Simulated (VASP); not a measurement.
# ZrO2: O into a neighbouring O vacancy, part 6 of 7

How hard is this move in ZrO2: O into a neighbouring O vacancy? Both ends are relaxed first, then a band of images between them. The start is a cell from a database of measured crystal structures.

VASP 6.6.1; PBEsol; plane waves and PAW (Zr_sv, O).

So far. Step 3 (Relax the start): The run ended after 26 ionic steps, 2.716 eV below its first step, once the forces on the free atoms met EDIFFG = -0.05. Step 4 (Relax the end): The run ended after 20 ionic steps, 2.857 eV below its first step, once the forces on the free atoms met EDIFFG = -0.05.

### Step 5. Nudged elastic band

Images on a straight line between the ends relax across the path, while springs keep them spaced along it.

This cell carries charge +2, set by NELECT and balanced by a uniform background.

Contents of INCAR:

```
SYSTEM = Zr16O31
PREC = Normal
ENCUT = 400
EDIFF = 1E-05
NELM = 120
ISMEAR = 0
SIGMA = 0.05
LREAL = Auto
ALGO = Fast
GGA = PS
NELECT = 376
NBANDS = 222
LASPH = .TRUE.
LWAVE = .FALSE.
LCHARG = .FALSE.
NCORE = 2
IMAGES = 3
SPRING = -5
IBRION = 1
POTIM = 0.3
NSW = 50
EDIFFG = -0.05
ISYM = 0
ISIF = 0
```

Contents of POSCAR:

```
Zr16O31
1.0
   -6.0006210792      5.2086720887      5.2580410950
    4.2683271920     -5.2086720887      5.2174029244
    6.0006210792      5.2086720887     -5.2580410950
Zr O
16 31
Direct
    0.5886642506      0.4950431317      0.3949987832
    0.0761668769      0.9883472743      0.3609456749
    0.0859334932      0.4915390528      0.8685497575
    0.5861115804      0.9934874056      0.8668658157
    0.8793648902      0.7610570743      0.8487318259
    0.3620535395      0.2318554093      0.8121642689
    0.3701037685      0.7544808704      0.3361487976
    0.8763435766      0.2646991072      0.3430463672
    0.4128120680      0.5083730471      0.6403462769
    0.9185084101      0.0043853695      0.6356367368
    0.9151865987      0.5082150924      0.1327281965
    0.4135716523      0.0129781907      0.1302860299
    0.1252535204      0.2487465256      0.1628916978
    0.6283677889      0.7642632561      0.1583228093
    0.6308526555      0.2393500810      0.6599585219
    0.1254267453      0.7410515392      0.6609868828
    0.0147581653      0.9622851768      0.1220907255
    0.0037525308      0.4561069917      0.6191388241
    0.5107269427      0.9534062796      0.6164043578
    0.6604966343      0.7882002473      0.8107159758
    0.1680466939      0.2870178769      0.8133809129
    0.1596826343      0.7931190453      0.2967982799
    0.6589244192      0.3071943806      0.2882340465
    0.4861622772      0.5290440429      0.8929079806
    0.9847197288      0.0429381732      0.8820659433
    0.0008509365      0.5475877097      0.3857163629
    0.4950597767      0.0458463804      0.3787321768
    0.3406393773      0.2217079941      0.1832763488
    0.8281823576      0.7009368283      0.1935267979
    0.8388777278      0.2010429292      0.6943550916
    0.3419863464      0.7082455597      0.7138239166
    0.8651247557      0.7183244217      0.6057013895
    0.3564803165      0.2082763015      0.5893542256
    0.3638822948      0.7139525154      0.0943512801
    0.8609422065      0.2168984029      0.0956654900
    0.3811847971      0.5396537709      0.4072373133
    0.8794376967      0.0383551434      0.3974151895
    0.8830565386      0.5309435358      0.8950291843
    0.3798885553      0.0363031861      0.8922603655
    0.1365934613      0.2863292530      0.4061450264
    0.6252855329      0.7415762793      0.3688459606
    0.6347068011      0.2843191071      0.9007801502
    0.1413661887      0.7881347045      0.9081915568
    0.6170690796      0.4638269636      0.6069193264
    0.1121562268      0.9562714242      0.5938894226
    0.1205825169      0.4663431664      0.1045865882
    0.6195013837      0.9768689368      0.1075045608
```

Contents of KPOINTS:

```
Automatic mesh
0
Gamma
2 2 2
0 0 0
```

Contents of 00/POSCAR:

```
Zr16O31
1.0
   -6.0006210792      5.2086720887      5.2580410950
    4.2683271920     -5.2086720887      5.2174029244
    6.0006210792      5.2086720887     -5.2580410950
Zr O
16 31
Direct
    0.5886642506      0.4950431317      0.3949987832
    0.0761668769      0.9883472743      0.3609456749
    0.0859334932      0.4915390528      0.8685497575
    0.5861115804      0.9934874056      0.8668658157
    0.8793648902      0.7610570743      0.8487318259
    0.3620535395      0.2318554093      0.8121642689
    0.3701037685      0.7544808704      0.3361487976
    0.8763435766      0.2646991072      0.3430463672
    0.4128120680      0.5083730471      0.6403462769
    0.9185084101      0.0043853695      0.6356367368
    0.9151865987      0.5082150924      0.1327281965
    0.4135716523      0.0129781907      0.1302860299
    0.1252535204      0.2487465256      0.1628916978
    0.6283677889      0.7642632561      0.1583228093
    0.6308526555      0.2393500810      0.6599585219
    0.1254267453      0.7410515392      0.6609868828
    0.0147581653      0.9622851768      0.1220907255
    0.0037525308      0.4561069917      0.6191388241
    0.5107269427      0.9534062796      0.6164043578
    0.6604966343      0.7882002473      0.8107159758
    0.1680466939      0.2870178769      0.8133809129
    0.1596826343      0.7931190453      0.2967982799
    0.6589244192      0.3071943806      0.2882340465
    0.4861622772      0.5290440429      0.8929079806
    0.9847197288      0.0429381732      0.8820659433
    0.0008509365      0.5475877097      0.3857163629
    0.4950597767      0.0458463804      0.3787321768
    0.3406393773      0.2217079941      0.1832763488
    0.8281823576      0.7009368283      0.1935267979
    0.8388777278      0.2010429292      0.6943550916
    0.3419863464      0.7082455597      0.7138239166
    0.8651247557      0.7183244217      0.6057013895
    0.3564803165      0.2082763015      0.5893542256
    0.3638822948      0.7139525154      0.0943512801
    0.8609422065      0.2168984029      0.0956654900
    0.3811847971      0.5396537709      0.4072373133
    0.8794376967      0.0383551434      0.3974151895
    0.8830565386      0.5309435358      0.8950291843
    0.3798885553      0.0363031861      0.8922603655
    0.1365934613      0.2863292530      0.4061450264
    0.6252855329      0.7415762793      0.3688459606
    0.6347068011      0.2843191071      0.9007801502
    0.1413661887      0.7881347045      0.9081915568
    0.6170690796      0.4638269636      0.6069193264
    0.1121562268      0.9562714242      0.5938894226
    0.1205825169      0.4663431664      0.1045865882
    0.6195013837      0.9768689368      0.1075045608
```

Contents of 01/POSCAR:

```
Zr16O31
1.0
   -6.0006210792      5.2086720887      5.2580410950
    4.2683271920     -5.2086720887      5.2174029244
    6.0006210792      5.2086720887     -5.2580410950
Zr O
16 31
Direct
    0.5862162300      0.4884096720      0.3870928338
    0.0768378976      0.9895280829      0.3624679051
    0.0848256856      0.4930318791      0.8686668407
    0.5855220019      0.9932203134      0.8669462474
    0.8774244745      0.7606897670      0.8466670881
    0.3662875493      0.2376374948      0.8195367295
    0.3667973202      0.7551718578      0.3365172883
    0.8757356499      0.2617143336      0.3421891616
    0.4136220340      0.5074860308      0.6367285013
    0.9243363505      0.0112081080      0.6404298697
    0.9140850034      0.5065508496      0.1319547778
    0.4132206715      0.0089468579      0.1296820698
    0.1253379960      0.2476855100      0.1624658892
    0.6271296492      0.7572215747      0.1529945738
    0.6294508894      0.2397626142      0.6596606264
    0.1258430273      0.7405789191      0.6598144228
    0.0107760027      0.9605484869      0.1208567066
    0.0034988652      0.4557090241      0.6185032580
    0.5106024746      0.9534976534      0.6165411919
    0.6601559976      0.7889920519      0.8079856722
    0.1695547680      0.2912774831      0.8139163932
    0.1586292230      0.7930923892      0.2978408714
    0.6585887268      0.3006910254      0.2901634083
    0.4890709522      0.5313915007      0.8885643584
    0.9890357241      0.0438164645      0.8840136510
   -0.0025658031      0.5456751319      0.3842617664
    0.4948436550      0.0438294878      0.3795875717
    0.3389474172      0.2152605980      0.1879911531
    0.8306509873      0.7021207093      0.1942191131
    0.8392069694      0.2021922126      0.6955390940
    0.3405895073      0.7072794780      0.7096646372
    0.8576055768      0.7209620397      0.5988711628
    0.3574096806      0.2093399660      0.5909032372
    0.3642210264      0.7144043109      0.0965322041
    0.8607285380      0.2158070816      0.0956184442
    0.3837166209      0.5407044175      0.4044794591
    0.8769058852      0.0347458770      0.3976957672
    0.8823067013      0.5319825496      0.8952806869
    0.3808419763      0.0367268647      0.8943893442
    0.1366476045      0.2861511338      0.4058662376
    0.5978406712      0.6783281032      0.3122130423
    0.6349532307      0.2841555486      0.9013052118
    0.1395065390      0.7866289580      0.9055945772
    0.6176296153      0.4634294026      0.6059481579
    0.1157690185      0.9597522218      0.5978177384
    0.1187390580      0.4656701593      0.1041147264
    0.6186603481      0.9728227362      0.1050141634
```

Contents of 02/POSCAR:

```
Zr16O31
1.0
   -6.0006210792      5.2086720887      5.2580410950
    4.2683271920     -5.2086720887      5.2174029244
    6.0006210792      5.2086720887     -5.2580410950
Zr O
16 31
Direct
    0.5837682094      0.4817762122      0.3791868844
    0.0775089182      0.9907088915      0.3639901354
    0.0837178780      0.4945247054      0.8687839239
    0.5849324234      0.9929532211      0.8670266792
    0.8754840588      0.7603224596      0.8446023503
    0.3705215591      0.2434195804      0.8269091901
    0.3634908718      0.7558628452      0.3368857790
    0.8751277232      0.2587295600      0.3413319560
    0.4144320000      0.5065990146      0.6331107257
    0.9301642908      0.0180308466      0.6452230026
    0.9129834082      0.5048866068      0.1311813590
    0.4128696907      0.0049155250      0.1290781097
    0.1254224715      0.2466244944      0.1620400805
    0.6258915095      0.7501798934      0.1476663382
    0.6280491233      0.2401751474      0.6593627310
    0.1262593092      0.7401062989      0.6586419628
    0.0067938400      0.9588117970      0.1196226876
    0.0032451996      0.4553110566      0.6178676918
    0.5104780065      0.9535890272      0.6166780260
    0.6598153608      0.7897838565      0.8052553686
    0.1710628422      0.2955370893      0.8144518735
    0.1575758117      0.7930657332      0.2988834628
    0.6582530345      0.2941876702      0.2920927702
    0.4919796271      0.5337389584      0.8842207362
    0.9933517194      0.0446947558      0.8859613588
   -0.0059825427      0.5437625541      0.3828071699
    0.4946275332      0.0418125952      0.3804429666
    0.3372554572      0.2088132019      0.1927059574
    0.8331196170      0.7033045903      0.1949114282
    0.8395362110      0.2033414960      0.6967230964
    0.3391926682      0.7063133963      0.7055053579
    0.8500863978      0.7235996577      0.5920409360
    0.3583390448      0.2104036305      0.5924522489
    0.3645597579      0.7148561065      0.0987131282
    0.8605148696      0.2147157603      0.0955713984
    0.3862484447      0.5417550641      0.4017216048
    0.8743740736      0.0311366106      0.3979763449
    0.8815568640      0.5330215635      0.8955321894
    0.3817953974      0.0371505432      0.8965183228
    0.1367017477      0.2859730146      0.4055874487
    0.5703958096      0.6150799272      0.2555801240
    0.6351996603      0.2839919900      0.9018302734
    0.1376468893      0.7851232115      0.9029975976
    0.6181901510      0.4630318416      0.6049769894
    0.1193818102      0.9632330195      0.6017460541
    0.1168955990      0.4649971522      0.1036428646
    0.6178193124      0.9687765355      0.1025237660
```

Contents of 03/POSCAR:

```
Zr16O31
1.0
   -6.0006210792      5.2086720887      5.2580410950
    4.2683271920     -5.2086720887      5.2174029244
    6.0006210792      5.2086720887     -5.2580410950
Zr O
16 31
Direct
    0.5813201888      0.4751427525      0.3712809351
    0.0781799389      0.9918897001      0.3655123656
    0.0826100705      0.4960175318      0.8689010071
    0.5843428449      0.9926861288      0.8671071109
    0.8735436431      0.7599551522      0.8425376125
    0.3747555689      0.2492016660      0.8342816507
    0.3601844234      0.7565538327      0.3372542698
    0.8745197965      0.2557447864      0.3404747505
    0.4152419660      0.5057119983      0.6294929501
    0.9359922312      0.0248535852      0.6500161355
    0.9118818130      0.5032223639      0.1304079402
    0.4125187099      0.0008841922      0.1284741496
    0.1255069470      0.2455634789      0.1616142718
    0.6246533699      0.7431382120      0.1423381026
    0.6266473572      0.2405876806      0.6590648356
    0.1266755912      0.7396336788      0.6574695027
    0.0028116774      0.9570751072      0.1183886686
    0.0029915340      0.4549130890      0.6172321256
    0.5103535384      0.9536804011      0.6168148600
    0.6594747241      0.7905756612      0.8025250650
    0.1725709164      0.2997966955      0.8149873538
    0.1565224004      0.7930390772      0.2999260542
    0.6579173422      0.2876843149      0.2940221320
    0.4948883020      0.5360864162      0.8798771141
    0.9976677146      0.0455730471      0.8879090666
   -0.0093992823      0.5418499763      0.3813525735
    0.4944114114      0.0397957025      0.3812983616
    0.3355634972      0.2023658058      0.1974207617
    0.8355882467      0.7044884713      0.1956037434
    0.8398654526      0.2044907794      0.6979070987
    0.3377958291      0.7053473146      0.7013460786
    0.8425672188      0.7262372757      0.5852107092
    0.3592684090      0.2114672950      0.5940012606
    0.3648984895      0.7153079020      0.1008940522
    0.8603012011      0.2136244390      0.0955243525
    0.3887802686      0.5428057107      0.3989637506
    0.8718422620      0.0275273441      0.3982569226
    0.8808070267      0.5340605774      0.8957836920
    0.3827488184      0.0375742218      0.8986473015
    0.1367558909      0.2857948954      0.4053086599
    0.5429509480      0.5518317511      0.1989472056
    0.6354460898      0.2838284315      0.9023553350
    0.1357872396      0.7836174650      0.9004006180
    0.6187506866      0.4626342805      0.6040058209
    0.1229946019      0.9667138172      0.6056743699
    0.1150521400      0.4643241451      0.1031710029
    0.6169782768      0.9647303348      0.1000333687
```

Contents of 04/POSCAR:

```
Zr16O31
1.0
   -6.0006210792      5.2086720887      5.2580410950
    4.2683271920     -5.2086720887      5.2174029244
    6.0006210792      5.2086720887     -5.2580410950
Zr O
16 31
Direct
    0.5788721682      0.4685092928      0.3633749857
    0.0788509596      0.9930705087      0.3670345958
    0.0815022629      0.4975103581      0.8690180903
    0.5837532664      0.9924190366      0.8671875426
    0.8716032274      0.7595878449      0.8404728747
    0.3789895787      0.2549837515      0.8416541113
    0.3568779751      0.7572448201      0.3376227605
    0.8739118698      0.2527600128      0.3396175449
    0.4160519320      0.5048249820      0.6258751745
    0.9418201716      0.0316763237      0.6548092684
    0.9107802177      0.5015581211      0.1296345215
    0.4121677291     -0.0031471407      0.1278701895
    0.1255914226      0.2445024633      0.1611884632
    0.6234152302      0.7360965306      0.1370098671
    0.6252455911      0.2410002138      0.6587669401
    0.1270918731      0.7391610586      0.6562970427
   -0.0011704853      0.9553384173      0.1171546497
    0.0027378684      0.4545151214      0.6165965595
    0.5102290703      0.9537717749      0.6169516941
    0.6591340874      0.7913674658      0.7997947614
    0.1740789905      0.3040563017      0.8155228341
    0.1554689891      0.7930124211      0.3009686457
    0.6575816498      0.2811809597      0.2959514938
    0.4977969770      0.5384338740      0.8755334919
    1.0019837099      0.0464513384      0.8898567743
   -0.0128160219      0.5399373985      0.3798979770
    0.4941952897      0.0377788099      0.3821537565
    0.3338715371      0.1959184097      0.2021355660
    0.8380568764      0.7056723523      0.1962960586
    0.8401946942      0.2056400628      0.6990911011
    0.3363989900      0.7043812329      0.6971867992
    0.8350480399      0.7288748937      0.5783804825
    0.3601977731      0.2125309595      0.5955502722
    0.3652372210      0.7157596975      0.1030749762
    0.8600875326      0.2125331177      0.0954773067
    0.3913120924      0.5438563573      0.3962058964
    0.8693104505      0.0239180777      0.3985375003
    0.8800571894      0.5350995912      0.8960351946
    0.3837022394      0.0379979004      0.9007762802
    0.1368100341      0.2856167762      0.4050298711
    0.5155060863      0.4885835751      0.1423142873
    0.6356925194      0.2836648730      0.9028803966
    0.1339275899      0.7821117185      0.8978036384
    0.6193112223      0.4622367195      0.6030346524
    0.1266073936      0.9701946148      0.6096026857
    0.1132086811      0.4636511380      0.1026991411
    0.6161372412      0.9606841342      0.0975429713
```

PAW data sets: Zr_sv and O (PBE family, release 64).

Run with:

```bash
$ mpirun -np 6 vasp_std
```

The log of the run:

```text
[banner, memory and clock lines left out]
running    6 mpi-ranks, on    1 nodes
 each image running on    2 cores
[...]
01/POSCAR found :  2 types and      47 ions
 [... a notice as in an earlier step ...]

 LDA part: xc-table for (Slater+PW92), standard interpolation
[...]
00/POSCAR found :  2 types and      47 ions
[...]
04/POSCAR found :  2 types and      47 ions
 POSCAR, INCAR and KPOINTS ok, starting setup
[...]
entering main loop
       N       E                     dE             d eps       ncg     rms          rms(c)
DAV:   1     0.342198752656E+04    0.34220E+04   -0.18250E+05  3552   0.142E+03
DAV:   2    -0.229130414544E+03   -0.36511E+04   -0.35403E+04  4232   0.448E+02
DAV:   3    -0.541864423492E+03   -0.31273E+03   -0.31110E+03  4376   0.125E+02
DAV:   4    -0.569233728032E+03   -0.27369E+02   -0.27347E+02  6008   0.294E+01
DAV:   5    -0.571464555261E+03   -0.22308E+01   -0.22307E+01  4776   0.567E+00BRMIX: very serious problems
 the old and the new charge density differ
 old charge density:   378.00000 new  375.99999
BRMIX: very serious problems
 the old and the new charge density differ
 old charge density:   378.00000 new  375.99999
    0.108E+02
BRMIX: very serious problems
 the old and the new charge density differ
 old charge density:   378.00000 new  375.99999
RMM:   6    -0.483168405554E+03    0.88296E+02   -0.39632E+02  3593   0.349E+01    0.499E+01
RMM:   7    -0.488912128301E+03   -0.57437E+01   -0.10070E+02  5361   0.129E+01    0.194E+01
RMM:   8    -0.488589786231E+03    0.32234E+00   -0.39832E+01  3891   0.116E+01    0.126E+01
RMM:   9    -0.486846762583E+03    0.17430E+01   -0.39142E+00  4378   0.516E+00    0.316E+00
[...]
WARNING in EDDRMM: call to ZHEGV failed, returncode =   6  3    129
   6 F= -.48732877E+03 E0= -.48732877E+03  d E =-.177410E-01
[...]
WARNING in EDDRMM: call to ZHEGV failed, returncode =   6  3     81
   7 F= -.48734482E+03 E0= -.48734482E+03  d E =-.160540E-01
[...]
WARNING in EDDRMM: call to ZHEGV failed, returncode =   6  3     83
WARNING in EDDRMM: call to ZHEGV failed, returncode =   6  3     81
   8 F= -.48735623E+03 E0= -.48735623E+03  d E =-.114078E-01
[...]
WARNING in EDDRMM: call to ZHEGV failed, returncode =   6  3     66
   9 F= -.48736249E+03 E0= -.48736249E+03  d E =-.626293E-02
[...]
WARNING in EDDRMM: call to ZHEGV failed, returncode =   6  3    184
[...]
WARNING in EDDRMM: call to ZHEGV failed, returncode =   6  3     73
[...]
WARNING in EDDRMM: call to ZHEGV failed, returncode =   6  3     67
  10 F= -.48736749E+03 E0= -.48736749E+03  d E =-.499532E-02
[...]
WARNING in EDDRMM: call to ZHEGV failed, returncode =   6  3     85
[...]
WARNING in EDDRMM: call to ZHEGV failed, returncode =   6  3     68
[...]
WARNING in EDDRMM: call to ZHEGV failed, returncode =   6  3    116
  11 F= -.48737070E+03 E0= -.48737070E+03  d E =-.320810E-02
[...]
WARNING in EDDRMM: call to ZHEGV failed, returncode =   6  3     68
WARNING in EDDRMM: call to ZHEGV failed, returncode =   6  3     69
[...]
WARNING in EDDRMM: call to ZHEGV failed, returncode =   8  4     84
WARNING in EDDRMM: call to ZHEGV failed, returncode =   6  3     75
WARNING in EDDRMM: call to ZHEGV failed, returncode =   6  3     86
  12 F= -.48737469E+03 E0= -.48737469E+03  d E =-.399583E-02
[...]
WARNING in EDDRMM: call to ZHEGV failed, returncode =   6  3     70
WARNING in EDDRMM: call to ZHEGV failed, returncode =   6  3     84
  13 F= -.48737882E+03 E0= -.48737882E+03  d E =-.412216E-02
 BRION: g(F)=  0.152E-02 g(S)=  0.000E+00 retain N=  1 mean eig= 6.60
 eig:   6.598
 reached required accuracy - stopping structural energy minimisation
```

Run time: 28 min. Hardware: 6 MPI ranks of Intel Xeon 6975P-C (Granite Rapids), shared host; peak memory 2.2 GiB; 2.6 h of CPU time.

[end of part 6 of 7]

[Lines on the potential files, build, host, timing and source positions are cut from VASP's logs without a mark.]

[Logs are printed without paths, hosts, clocks, repeated set-up lines and the standing remarks that a program may print on its own settings, such as how far it seeks lower states.]

[Hosts, paths, dates, database ids (printed as entryN), source tags and the programs' standing remarks are cut or masked in the printed files.]

[Runs that stopped without an error message from VASP are left out.]
